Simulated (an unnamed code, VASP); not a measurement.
## MgHClO: VASP beside the unnamed code

One calculation is typed for both programs; each brings its own data sets. How far apart do they land? The cell is taken from a series of runs on this material, whose earlier steps may have relaxed, scaled, displaced or heated it; both programs get it as it stands.

Main program and level: unnamed code; plane waves, with VASP 6.6.1 beside it; PBEsol.

## 1. Starting point

The cell holds 4 atoms: 1 Cl, 1 Mg, 1 O and 1 H. Cell: a = 3.417 Å, b = 3.417 Å, c = 30.635 Å, α = 90.0°, β = 90.0°, γ = 60.0°. Vacuum lies along c.

## 2. VASP: single point, PBEsol

With cell and atoms fixed, the geometry can't cause a difference; cores, projectors, grids and the points listed under the comparison can.

Lines of VASP's logs that name or quote its potential files are left out.

File INCAR:

```
SYSTEM = MgHClO
ALGO = Normal
DIPOL = 0.5 0.5 0.323
EDIFF = 1E-6
ENCUT = 520
GGA = PS
IDIPOL = 3
ISIF = 2
ISMEAR = 0
LASPH = .TRUE.
LCHARG = .TRUE.
LDIPOL = .TRUE.
LELF = .TRUE.
LREAL = .FALSE.
LVACPOTAV = .TRUE.
LVHAR = .TRUE.
LWAVE = .FALSE.
NBANDS = 16
NELM = 100
PREC = Accurate
SIGMA = 0.01
```

File POSCAR:

```
MgHClO
1.0
    3.4173143825      0.0000000000      0.0000000000
    1.7086571912      2.9594810680      0.0000000000
    0.0000000000      0.0000000000     30.6349886327
Cl Mg O H
1 1 1 1
Direct
    0.3333333333      0.3333333333      0.2636396766
    0.0000000000      0.0000000000      0.3116038020
    0.6666666667      0.6666666667      0.3435177995
    0.6666666667      0.6666666667      0.3751314104
```

File KPOINTS:

```
k-points
0
G
  9 9 1
  0 0 0
```

The projector-augmented-wave data sets are Cl, Mg, O and H (PBE family, release 64).

Command:

```
$ mpirun -np 1 vasp_std > vasp.out
```

Numbers of over 12 decimals in the logs are rounded to 6 here.

The program printed:

```text
[banner, memory and clock lines left out]
POSCAR found type information on POSCAR ClMgO H
 POSCAR found :  4 types and       4 ions
|                                                                             |
|                                                                             |
|     You enforced a specific xc type in the INCAR file but a different       |
|     [... a line on the potential file left out ...]
|     I HOPE YOU KNOW WHAT YOU ARE DOING!                                     |
|                                                                             |

 LDA part: xc-table for (Slater+PW92), standard interpolation
 POSCAR, INCAR and KPOINTS ok, starting setup
 FFT: planning ... GRIDC
 FFT: planning ... GRID_SOFT
 FFT: planning ... GRID
 WAVECAR not read
 entering main loop
N       E                     dE             d eps       ncg     rms          rms(c)
DAV:   1     0.134824667448E+03    0.13482E+03   -0.51398E+03   408   0.685E+02
DAV:   2     0.345044225205E+00   -0.13448E+03   -0.11908E+03   680   0.145E+02
DAV:   3    -0.208488790823E+02   -0.21194E+02   -0.21062E+02   536   0.751E+01
DAV:   4    -0.213018708191E+02   -0.45299E+00   -0.45275E+00   504   0.129E+01
DAV:   5    -0.213085940990E+02   -0.67233E-02   -0.67229E-02   520   0.153E+00    0.831E+00
DAV:   6    -0.193704978482E+02    0.19381E+01   -0.59830E+00   480   0.154E+01    0.362E+00
DAV:   7    -0.192850191440E+02    0.85479E-01   -0.32442E-01   528   0.318E+00    0.250E+00
DAV:   8    -0.191816977379E+02    0.10332E+00   -0.18315E-01   536   0.412E+00    0.665E-01
DAV:   9    -0.191678129486E+02    0.13885E-01   -0.45716E-02   552   0.169E+00    0.339E-01
DAV:  10    -0.191652512051E+02    0.25617E-02   -0.32886E-03   552   0.364E-01    0.234E-01
DAV:  11    -0.191597203720E+02    0.55308E-02   -0.56067E-03   536   0.651E-01    0.104E-01
DAV:  12    -0.191576820930E+02    0.20383E-02   -0.37295E-03   528   0.409E-01    0.127E-01
DAV:  13    -0.191588399035E+02   -0.11578E-02   -0.90305E-04   512   0.197E-01    0.821E-02
DAV:  14    -0.191589928222E+02   -0.15292E-03   -0.35940E-04   576   0.126E-01    0.226E-02
[...]
DAV:  18    -0.191602455358E+02   -0.12877E-03   -0.16759E-05   456   0.264E-02    0.477E-03
DAV:  19    -0.191603599312E+02   -0.11440E-03   -0.11968E-05   440   0.204E-02    0.608E-03
DAV:  20    -0.191603949566E+02   -0.35025E-04   -0.24479E-06   496   0.879E-03    0.260E-03
DAV:  21    -0.191604026037E+02   -0.76470E-05   -0.12250E-06   392   0.704E-03    0.125E-03
DAV:  22    -0.191604085265E+02   -0.59229E-05   -0.20203E-07   320   0.239E-03    0.724E-04
DAV:  23    -0.191604099972E+02   -0.14707E-05   -0.44582E-08   376   0.112E-03    0.343E-04
DAV:  24    -0.191604117418E+02   -0.17446E-05   -0.31979E-08   360   0.105E-03    0.332E-04
DAV:  25    -0.191604120916E+02   -0.34973E-06   -0.11400E-08   376   0.629E-04
   1 F= -.19160412E+02 E0= -.19160412E+02  d E =-.946762E-12
[... lines that VASP prints between these steps are left out, but for these:]
|                                                                             |
|           W    W    AA    RRRRR   N    N  II  N    N   GGGG   !!!           |
|           W    W   A  A   R    R  NN   N  II  NN   N  G    G  !!!           |
|           W    W  A    A  R    R  N N  N  II  N N  N  G       !!!           |
|           W WW W  AAAAAA  RRRRR   N  N N  II  N  N N  G  GGG   !            |
|           WW  WW  A    A  R   R   N   NN  II  N   NN  G    G                |
|           W    W  A    A  R    R  N    N  II  N    N   GGGG   !!!           |
|                                                                             |
|     Did not find any points to average over, which means that no vacuum     |
|     field-free region was found. Please increase the size of  your cell     |
|     in the dimension of the dipole correction to obtain accurate            |
|     workfunction values.                                                    |
|                                                                             |
```

Parts of OUTCAR (step 2):

```text
 ion  position               nearest neighbor table
   1  0.333  0.333  0.264-   2 2.46   2 2.46   2 2.46
   2  0.000  0.000  0.312-   3 2.20   3 2.20   3 2.20   1 2.46   1 2.46   1 2.46
   3  0.667  0.667  0.344-   4 0.97   2 2.20   2 2.20   2 2.20
   4  0.667  0.667  0.375-   3 0.97

----------------------------------------------------------------------------------------

  volume of cell :     309.8263

  direct lattice vectors                    reciprocal lattice vectors
     3.417314382  0.000000000  0.000000000     0.292627452 -0.168948538  0.000000000
     1.708657191  2.959481068  0.000000000     0.000000000  0.337897076  0.000000000
     0.000000000  0.000000000 30.634988633     0.000000000  0.000000000  0.032642415

 Following reciprocal coordinates:
            Coordinates               Weight
  0.000000  0.000000  0.000000      1.000000
  0.111111  0.000000  0.000000      6.000000
  0.222222  0.000000  0.000000      6.000000
  0.333333  0.000000  0.000000      6.000000
  0.444444  0.000000  0.000000      6.000000
  0.222222  0.111111  0.000000      6.000000
  0.333333  0.111111  0.000000     12.000000
  0.444444  0.111111  0.000000     12.000000
 -0.444444  0.111111  0.000000      6.000000
  0.444444  0.222222  0.000000      6.000000
 -0.444444  0.222222  0.000000     12.000000
 -0.333333  0.333333  0.000000      2.000000
   k-points           NKPTS =     12   k-points in BZ     NKDIM =     12   number of bands    NBANDS=     16
   number of dos      NEDOS =    301   number of ions     NIONS =      4
   total plane-waves  NPLWV = 188160
   dimension x,y,z NGX =    28 NGY =   28 NGZ =  240
   dimension x,y,z NGXF=    56 NGYF=   56 NGZF=  480
   ions per type =               1   1   1   1
   NGX,Y,Z   is equivalent  to a cutoff of  13.62, 13.62, 13.02 a.u.
   NGXF,Y,Z  is equivalent  to a cutoff of  27.24, 27.24, 26.05 a.u.
 SYSTEM =  MgHClO
[...]
fundamental gap:      2.3382683682
 Fermi energy:        -4.3977497607

 k-point     1 :       0.0000    0.0000    0.0000
  band No.  band energies     occupation
      1     -23.0814      2.00000
      2     -18.0845      2.00000
      3     -10.7864      2.00000
      4      -6.3377      2.00000
      5      -6.2866      2.00000
      6      -6.2866      2.00000
      7      -4.4411      2.00000
      8      -4.4411      2.00000
      9      -2.1028      0.00000
     10      -0.9206      0.00000
     11      -0.3440      0.00000
     12       0.5114      0.00000
     13       1.4580      0.00000
     14       2.4952      0.00000
     15       2.8468      0.00000
     16       3.4817      0.00000

 k-point     2 :       0.1111    0.0000    0.0000
  band No.  band energies     occupation
      1     -23.0572      2.00000
      2     -18.0121      2.00000
      3     -10.7494      2.00000
      4      -6.7512      2.00000
      5      -6.3314      2.00000
      6      -6.0505      2.00000
      7      -4.9171      2.00000
      8      -4.5271      2.00000
      9      -1.8602      0.00000
     10      -0.7040      0.00000
     11      -0.1137      0.00000
     12       0.7572      0.00000
     13       1.7058      0.00000
     14       2.7397      0.00000
     15       3.1903      0.00000
     16       3.7750      0.00000

 k-point     3 :       0.2222    0.0000    0.0000
  band No.  band energies     occupation
      1     -22.9951      2.00000
      2     -17.8188      2.00000
      3     -10.6578      2.00000
      4      -7.3324      2.00000
      5      -6.4426      2.00000
      6      -5.9690      2.00000
      7      -5.7918      2.00000
      8      -4.7317      2.00000
      9      -1.2186      0.00000
     10      -0.0635      0.00000
     11       0.5444      0.00000
     12       1.4441      0.00000
     13       2.3982      0.00000
     14       3.3390      0.00000
     15       3.8204      0.00000
     16       4.3284      0.00000

------------------------ aborting loop because EDIFF is reached ----------------------------------------

  FORCE on cell =-STRESS in cart. coord.  units (eV):
  Direction    XX          YY          ZZ          XY          YZ          ZX
  --------------------------------------------------------------------------------------
  augment   -12.41429   -12.41428   -13.88093    -0.00001    -0.00000    -0.00000
  -------------------------------------------------------------------------------------
  Total       -0.8963224     -0.8963224     -0.2177539      0.0000000      0.0000000      0.0000000
  in kB       -4.6350733     -4.6350733     -1.1260514      0.0000000      0.0000000      0.0000000
  external PRESSURE =      -3.4653994 kB  Pullay stress =       0.0000000 kB

 VOLUME and BASIS-vectors are now :
 -----------------------------------------------------------------------------
  energy-cutoff  :      520.00
  volume of cell :      309.83
      direct lattice vectors                 reciprocal lattice vectors
     3.417314382  0.000000000  0.000000000     0.292627452 -0.168948538  0.000000000
     1.708657191  2.959481068  0.000000000     0.000000000  0.337897076  0.000000000
     0.000000000  0.000000000 30.634988633     0.000000000  0.000000000  0.032642415

 POSITION                                       TOTAL-FORCE (eV/Angst)
 -----------------------------------------------------------------------------------
      1.70866      0.98649      8.07660        -0.000000      0.000000      0.171050
      0.00000      0.00000      9.54598         0.000000     -0.000000     -0.022521
      3.41731      1.97299     10.52366         0.000000     -0.000000     -0.365543
      3.41731      1.97299     11.49215         0.000000     -0.000000      0.217014
 -----------------------------------------------------------------------------------
    total drift:                               -0.000000     -0.000000      0.000245

  FREE ENERGIE OF THE ION-ELECTRON SYSTEM (eV)
  ---------------------------------------------------
  free  energy   TOTEN  =       -19.1604120916 eV

  energy  without entropy=      -19.1604120916  energy(sigma->0) =      -19.16041209

 vacuum level on the upper side and lower side of the slab        -1.059         3.511

[... 9 further parts left out ...]
```

## 3. The unnamed code: single point, PBEsol

The unnamed code runs on its default PAW (the set named soft_2) files.

The same cell, functional and mesh now go to the unnamed code, which takes its cutoff from its data sets.

File input.yaml:

```yaml
crystal:
  lattice:
    - [3.4173143825, 0.0, 0.0]
    - [1.7086571912, 2.959481068, 0.0]
    - [0.0, 0.0, 30.6349886327]
  atoms:
    - { symbol: Cl, position: [0.3333333333, 0.3333333333, 0.2636396766] }
    - { symbol: Mg, position: [0.0, 0.0, 0.311603802] }
    - { symbol: O, position: [0.6666666667, 0.6666666667, 0.3435177995] }
    - { symbol: H, position: [0.6666666667, 0.6666666667, 0.3751314104] }
  periodic: [true, true, false]
kpoints:
  mp_grid: { grid: [9, 9, 1] }
scf:
  occupations: { method: fixed }
hamiltonian:
  xc: pbesol
  pseudopotentials: { kind: paw }
output:
  optics:
    e_range: [0, 12]
    de: 0.05
    sigma: 0.1
    nscf_kmesh: { grid: [18, 18, 1] }
    bands: { spectra_wanted_up_to: 12 }
```

Command:

```
$ dft run input.yaml --threads 4 --pin off --max-ram 8192MiB --backend cpu --events-out ev --progress --plain --runs-dir out
```

The program printed:

```text
Engine: dft, aarch64-unknown-linux-gnu
Pseudopotentials: kind: paw
Pseudopotential: Cl, paw, valence charge 7, recommended cutoff 420 eV (normal), Cl.paw
Pseudopotential: Mg, paw, valence charge 10, recommended cutoff 420 eV (normal), Mg.paw
Pseudopotential: O, paw, valence charge 6, recommended cutoff 420 eV (normal), O.paw
Pseudopotential: H, paw, valence charge 1, recommended cutoff 420 eV (normal), H.paw
Functional definition: PBEsol
  exchange = pbesol_x
  correlation = pbesol_c
Crystal: 4 atoms, lattice volume = 309.826 Å³
Basis set: ecut = 420 eV, 6079 PW (Γ)
Bands: 16, of which v1, the nominal top of the filled ones, is band 12 counted from 1 (11 counted from 0)
Symmetry: 6 space group operations
Space group: P3m1 (ITA 156), of the structure as read, at distance tolerance 6.8e-5 Å
k-points: 12 of 81 (time reversal used)
Non-local potential: Cl, projectors of the file, l = 0: 2, l = 1: 2, l = 2: 2
Non-local potential: Mg, projectors of the file, l = 0: 3, l = 1: 2, l = 2: 1
Non-local potential: O, projectors of the file, l = 0: 2, l = 1: 2, l = 2: 1
Non-local potential: H, projectors of the file, l = 0: 2, l = 1: 1
PAW form: soft (Blöchl's): semilocal exchange-correlation on the pseudo side does not see the compensation charge
PAW frozen core: Cl, regenerated for the run's functional, and the local potential with it (the file was generated under x = pbe(κ = 0.804, μ = 0.219515), c = pbe(β = 0.066725))
PAW frozen core: Mg, regenerated for the run's functional, and the local potential with it (the file was generated under x = pbe(κ = 0.804, μ = 0.219515), c = pbe(β = 0.066725))
PAW frozen core: O, regenerated for the run's functional, and the local potential with it (the file was generated under x = pbe(κ = 0.804, μ = 0.219515), c = pbe(β = 0.066725))
PAW one-centre angular grid: Cl, 110 points (default); XC on 64 Gauss nodes
PAW one-centre angular grid: Mg, 110 points (default); XC on 64 Gauss nodes
PAW one-centre angular grid: O, 110 points (default); XC on 64 Gauss nodes
PAW one-centre angular grid: H, 110 points (default); XC on 64 Gauss nodes
Initial density: superposition of atomic densities (neutral atoms: chi_scale 0, normalization atom), corrected by the library's trained network
Initial wavefunctions: pseudopotential atomic-orbital guess
Functional: x = pbesol(κ = 0.804, μ = 0.123457), c = pbesol(β = 0.046)
SCF iter   1: F=—  HF=-3553.733225 eV  |F-HF|=—  |Δ(HF+E_count)|=         —  Δρ=3.15e-3  dr2=3.35e-2  ethr=1.77e-3  ⟨swp⟩=5.8  Hψ=971  notcnv=0  defer=23
preconditioner: auto → none  [insulator: Δε(μ)=2.358 eV  Ē_g=12.153 eV  n_scr=16 (ndim 8)  ℏωp=8.4 eV  f_vac=0.794  ε∞_Penn≈1.5]
SCF iter   2: F=—  HF=-3553.728216 eV  |F-HF|=—  |Δ(HF+E_count)|=   5.01e-3  Δρ=1.45e-3  dr2=7.11e-3  ethr=1.40e-4  ⟨swp⟩=3.5  Hψ=452  notcnv=0  defer=24
SCF iter   3: F=—  HF=-3553.726920 eV  |F-HF|=—  |Δ(HF+E_count)|=   1.30e-3  Δρ=5.38e-4  dr2=1.23e-3  ethr=2.96e-5  ⟨swp⟩=3.2  Hψ=349  notcnv=0  defer=24
SCF iter   4: F=—  HF=-3553.726940 eV  |F-HF|=—  |Δ(HF+E_count)|=   2.00e-5  Δρ=1.74e-4  dr2=1.68e-4  ethr=5.11e-6  ⟨swp⟩=2.5  Hψ=295  notcnv=0  defer=24
SCF iter   5: F=—  HF=-3553.726980 eV  |F-HF|=—  |Δ(HF+E_count)|=   4.08e-5  Δρ=7.52e-5  dr2=2.22e-5  ethr=7.00e-7  ⟨swp⟩=2.7  Hψ=327  notcnv=0  defer=24
SCF iter   6: F=—  HF=-3553.726996 eV  |F-HF|=—  |Δ(HF+E_count)|=   1.56e-5  Δρ=2.37e-5  dr2=1.81e-6  ethr=9.26e-8  ⟨swp⟩=2.8  Hψ=317  notcnv=0  defer=24
SCF iter   7: F=—  HF=-3553.726989 eV  |F-HF|=—  |Δ(HF+E_count)|=   6.89e-6  Δρ=6.45e-6  dr2=9.43e-8  ethr=7.55e-9  ⟨swp⟩=2.8  Hψ=357  notcnv=0  defer=24
SCF iter   8: F=—  HF=-3553.726989 eV  |F-HF|=—  |Δ(HF+E_count)|=   9.85e-8  Δρ=2.00e-6  dr2=7.49e-9  ethr=3.93e-10  ⟨swp⟩=2.5  Hψ=320  notcnv=0  defer=24
SCF iter   9: F=—  HF=-3553.726989 eV  |F-HF|=—  |Δ(HF+E_count)|=   8.21e-9  Δρ=4.62e-7  dr2=3.98e-10  ethr=3.12e-11  ⟨swp⟩=3.1  Hψ=373  notcnv=0  defer=24
SCF iter  10: F=-3553.726989 eV  HF=-3553.726989 eV  |F-HF|=1.86e-11  |Δ(HF+E_count)|=  3.16e-10  Δρ=5.24e-8  dr2=4.16e-12  ethr=1.00e-12  ⟨swp⟩=13.4  Hψ=1428  notcnv=0
SCF 1 converged in 10 iterations: F = -3553.726989 eV  dr2 = 4.16e-12
  greatest PAW one-centre occupation: 1.000 electrons in one spin orbital (limit 2), on the Mg atom at site 1 (counted from 0), in its partial waves of l = 0
NSCF: frozen V_eff on 37 k-points
NSCF: frozen V_eff on 1 k-points
[...]
output.optics: what the bands over the 46 summed would add to eps1, eps2 and the energy-loss function is held between a lower and an upper bound (8 Lanczos steps). eps1, eps2 and their loss function (loss_summed_bands) are given on every row as the summed bands alone make them. Along an axis, on a row where the two bounds hold the loss function to about 1 % of the greater of itself and 0.5 % of |1/eps|, its cell (loss_completed) is given, with the completed eps1 and eps2 that it is formed of (a cell that is left empty reads nan in the table and null in the record). The two bounds hold it so along every axis on all 241 rows up to 12.000 eV. [rest of the remark cut]
SCF converged after 10 iterations
Free energy (F): -3553.726989 eV
Harris-Foulkes:  -3553.726989 eV  (|F-HF|=1.86e-11)
Internal energy: -3553.726989 eV  (E = F + TS)
E sigma→0 (E₀):  -3553.726989 eV
Fermi energy:    -5.691271 eV
--- Per-component energies (eV) ---
  E_band       = -618.116356
  E_kinetic    = 427.036773
  E_local      = -35194.470764  (includes V_loc(G=0)·N_el)
  E_nonlocal   = 174.741547
  E_hartree    = 17149.858028
  E_xc         = -216.821684
  E_vxc        = -264.133548  (∫ρ·V_xc dr)
  E_paw        = -1076.305046  (= ΣΔE_a)
  E_vpaw       = -61.007739  (= ΣTr[D̂ρ^β])
  E_aug_tail   = 0.001305  (compensation charges beyond the density's cutoff)
  E_ewald      = 15182.060270
  E_core_change = 0.172582  (= ΣΔE_core)
  E_smearing   = -0.000000  (= −TS)
  E_closure    = -0.000000  (closes the sum)
  Σ components = -3553.726989   (vs F -3553.726989, Δ=0.00e0)
--- Band table (eV; the first three rows and the last of 12) ---
  k-point 0: bands = [... 8 lower, -7.5210, -7.5210, -5.6913, -5.6913, -3.3131 (-3.3132°), -2.0020, -1.1305, -0.0045]
  k-point 1: bands = [... 8 lower, -7.5655, -7.2921, -6.1667, -5.7770, -3.0705 (-3.0706°), -1.7801, -0.8850, 0.2541]
  k-point 2: bands = [... 8 lower, -7.6762, -7.2150, -7.0367, -5.9810, -2.4290 (-2.4291°), -1.1339, -0.2031, 0.9658]
  k-point 11: bands = [... 8 lower, -8.8791, -7.8308, -7.8006, -6.6489, 1.1361, 2.0728 (2.0728°), 2.3956, 2.9905]
  ° read free of the cell's end (the report's vacuum.weakly_bound_levels)
```

Wall time 42 s (4 threads of Arm Neoverse V2, shared host); peak memory 1.2 GiB.

## 4. Comparison

Known differences besides the potentials themselves: fixed occupations in the unnamed code, narrow Gaussian smearing in VASP; the unnamed code cuts the interaction across the vacuum, VASP repeats the sheet with a dipole correction (LDIPOL); the data sets hold 24 valence electrons in the unnamed code (on its default PAW (the set named soft_2) files) and 16 in VASP; the cutoff is 420 eV in the unnamed code and 520 eV in VASP; the unnamed code makes its cores anew for this functional, VASP keeps those of its PBE data sets. Total energies have different zeros and are not compared.

The two programs side by side:

```csv
quantity,unnamed code,VASP,difference
gap on the k mesh (eV),2.378,2.338,+0.040
```

A gap on the mesh is an upper bound, since the band edges may lie between its points. Where the cell holds vacuum, a pressure given here is an average over it and none of the material.

## 5. Results

| Quantity | Value |
| --- | --- |
| difference in gap on the k mesh (single point, PBEsol) | 0.040 eV |

The difference in gap on the k mesh is 0.040 eV (single point, PBEsol), within the 0.08 eV picked in this series as the mark of a large difference. The data sets hold unlike numbers of valence electrons (24 in the unnamed code and 16 in VASP), so part of the differences may come from the potentials. Such differences can come from data sets, numerical settings and the points named under the comparisons, not from the functional's error against experiment.

[Lines on the potential files, build, host, timing and source positions are cut from VASP's logs without a mark.]

[Logs are printed without paths, hosts, clocks, repeated set-up lines and the standing remarks that a program may print on its own settings, such as how far it seeks lower states.]

[Hosts, paths, dates, database ids (printed as entryN), source tags and the programs' standing remarks are cut or masked in the printed files.]

[VASP runs that did not converge can be left out without a line of their own.]
